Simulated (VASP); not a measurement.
# YHSe in VASP 6.6.1, single-point calculation

INCAR

```
ENCUT = 520
NBANDS = 16
GGA = PE
PREC = Accurate
LREAL = .FALSE.
EDIFF = 1E-7
SIGMA = 0.02
NELM = 120
LMAXMIX = 6
ISIF = 2
LASPH = .TRUE.
NSW = 0
LWAVE = .FALSE.
ISMEAR = -1
IBRION = -1
LCHARG = .FALSE.
```

KPOINTS

```
KPOINTS created by Atomic Simulation Environment
0
Gamma
12 12 6
0 0 0
```

POSCAR

```
Y  H  Se
 1.0000000000000000
     3.8527503043219240    0.0000000000288674    0.0000000000000000
    -1.9263751521859622    3.3365796379665795    0.0000000000000000
     0.0000000000000000    0.0000000000000000    3.9137362669000000
 Y   H   Se
   1   1   1
Cartesian
  0.0000000000000000  0.0000000000000000  0.0000000000000000
 -0.0000000000166667  2.2243864253206755  0.0000000000000000
  1.9263751521526289  1.1121932126747716  1.9568681334500000
```

The recommended PBE PAW datasets give the neutral cell 18 valence electrons.

Command

```
mpirun -np 1 vasp_std
```

OSZICAR

```
N       E                     dE             d eps       ncg     rms          rms(c)
DAV:   1     0.585711813034E+02    0.58571E+02   -0.88329E+03  2432   0.106E+03
DAV:   2    -0.157102695701E+02   -0.74281E+02   -0.71379E+02  3256   0.206E+02
DAV:   3    -0.188374439952E+02   -0.31272E+01   -0.31117E+01  3384   0.343E+01
DAV:   4    -0.189061466929E+02   -0.68703E-01   -0.68689E-01  3200   0.492E+00
DAV:   5    -0.189074922161E+02   -0.13455E-02   -0.13455E-02  3256   0.541E-01    0.273E+01
DAV:   6    -0.178418620363E+02    0.10656E+01   -0.13080E+00  2968   0.664E+00    0.199E+01
DAV:   7    -0.177192309835E+02    0.12263E+00   -0.11833E+00  3264   0.626E+00    0.529E+00
DAV:   8    -0.176864415973E+02    0.32789E-01   -0.32523E-01  2760   0.318E+00    0.385E-01
DAV:   9    -0.176820281191E+02    0.44135E-02   -0.23377E-02  2624   0.906E-01    0.235E-01
DAV:  10    -0.176819730484E+02    0.55071E-04   -0.16721E-03  3192   0.270E-01    0.245E-01
DAV:  11    -0.176819870187E+02   -0.13970E-04   -0.12684E-04  2968   0.878E-02    0.376E-02
DAV:  12    -0.176819701142E+02    0.16904E-04   -0.75139E-05  3144   0.484E-02    0.124E-02
DAV:  13    -0.176819707237E+02   -0.60953E-06   -0.43513E-06  3040   0.152E-02    0.512E-03
DAV:  14    -0.176819705962E+02    0.12744E-06   -0.38507E-07  3448   0.318E-03    0.325E-03
DAV:  15    -0.176819705101E+02    0.86160E-07   -0.63600E-08  1920   0.180E-03
   1 F= -.17681971E+02 E0= -.17681971E+02  d E =-.964078E-12
```

Standard output (part)

```
POSCAR found type information on POSCAR Y H Se
 POSCAR found :  3 types and       3 ions
 LDA part: xc-table for (Slater+PW92), standard interpolation
 POSCAR, INCAR and KPOINTS ok, starting setup
 WAVECAR not read
 entering main loop
```

From OUTCAR

```
k-points           NKPTS =     76   k-points in BZ     NKDIM =     76   number of bands    NBANDS=     16

   NELECT =      18.0000    total number of electrons

   dimension x,y,z NGX =    30 NGY =   30 NGZ =   30
   dimension x,y,z NGXF=    60 NGYF=   60 NGZF=   60

  energy-cutoff  :      520.00
  volume of cell :       50.31
      direct lattice vectors                 reciprocal lattice vectors
     3.852750304  0.000000000  0.000000000     0.259554843  0.149854058  0.000000000
    -1.926375152  3.336579638  0.000000000    -0.000000000  0.299708117  0.000000000
     0.000000000  0.000000000  3.913736267     0.000000000  0.000000000  0.255510318

 k-points in reciprocal lattice and weights: KPOINTS created by Atomic Simulation Env
   0.00000000  0.00000000  0.00000000       0.001
   0.08333333 -0.00000000  0.00000000       0.007
   0.16666667  0.00000000  0.00000000       0.007
   0.25000000 -0.00000000  0.00000000       0.007
   0.33333333 -0.00000000  0.00000000       0.007
   0.41666667  0.00000000  0.00000000       0.007
   0.50000000 -0.00000000  0.00000000       0.003
   0.08333333  0.08333333  0.00000000       0.007
   ...

 E-fermi :   4.2748

 k-point     1 :       0.0000    0.0000    0.0000
  band No.  band energies     occupation
      1     -38.2554      2.00000
      2     -18.2364      2.00000
      3     -18.1359      2.00000
      4     -18.1359      2.00000
      5      -9.2194      2.00000
      6       0.3534      2.00000
      7       2.2816      2.00000
      8       2.3864      2.00000
      9       2.3864      2.00000
     10       5.3618      0.00000
     11       7.7357      0.00000
     12       7.7357      0.00000
     13       7.9179      0.00000
     14       7.9179      0.00000
     15      10.8916      0.00000
     16      12.9400      0.00000

 k-point     2 :       0.0833   -0.0000    0.0000
  band No.  band energies     occupation
      1     -38.2541      2.00000
      2     -18.2336      2.00000
      3     -18.1577      2.00000
      4     -18.1400      2.00000
      5      -9.1628      2.00000
      6       0.2714      2.00000
      7       2.2164      2.00000
      8       2.2260      2.00000
      9       2.3997      2.00000
     10       5.7584      0.00000
     11       7.3754      0.00000
     12       7.7445      0.00000
     13       7.8689      0.00000
     14       8.0106      0.00000
     15      11.2346      0.00000
     16      12.9110      0.00000

 k-point     3 :       0.1667    0.0000    0.0000
  band No.  band energies     occupation
      1     -38.2503      2.00000
      2     -18.2262      2.00000
      3     -18.2163      2.00000
      4     -18.1513      2.00000
      5      -9.0057      2.00000
      6      -0.0194      2.00000
      7       2.0206      2.00000
      8       2.0836      2.00000
      9       2.4306      2.00000
     10       6.3298      0.00000
     11       7.0146      0.00000
     12       7.7407      0.00000
     13       7.8059      0.00000
     14       8.2278      0.00000
     15      11.5856      0.00000
     16      13.2227      0.00000

 ...

  Total       -0.1496567     -0.1496567     -0.0093846      0.0000000     -0.0000000      0.0000000
  in kB       -4.7658765     -4.7658765     -0.2988563      0.0000000     -0.0000000      0.0000000
  external PRESSURE =      -3.2768698 kB  Pullay stress =       0.0000000 kB

 POSITION                                       TOTAL-FORCE (eV/Angst)
 -----------------------------------------------------------------------------------
      0.00000      0.00000      0.00000        -0.000000      0.000000      0.000000
     -0.00000      2.22439      0.00000         0.000000     -0.000000      0.000000
      1.92638      1.11219      1.95687        -0.000000     -0.000000      0.000000
 -----------------------------------------------------------------------------------
    total drift:                               -0.000000      0.000000     -0.000000

  FREE ENERGIE OF THE ION-ELECTRON SYSTEM (eV)
  ---------------------------------------------------
  free  energy   TOTEN  =       -17.6819705101 eV

  energy  without entropy=      -17.6819705101  energy(sigma->0) =      -17.68197051
```

It converged. Results: gap between bands v and c on the k mesh 1.50 eV; least direct gap on the k mesh 1.90 eV; pressure -0.3 GPa. Band v is the last that the valence electrons fill when counted band by band, and c is the next.

On sound settings PBE gives a gap of 1.50 eV on its mesh and a pressure of -0.3 GPa for the intended cell.

The run took about 68 s on one core of a shared host (Intel Xeon Platinum 8488C) and held 0.23 GiB at most.
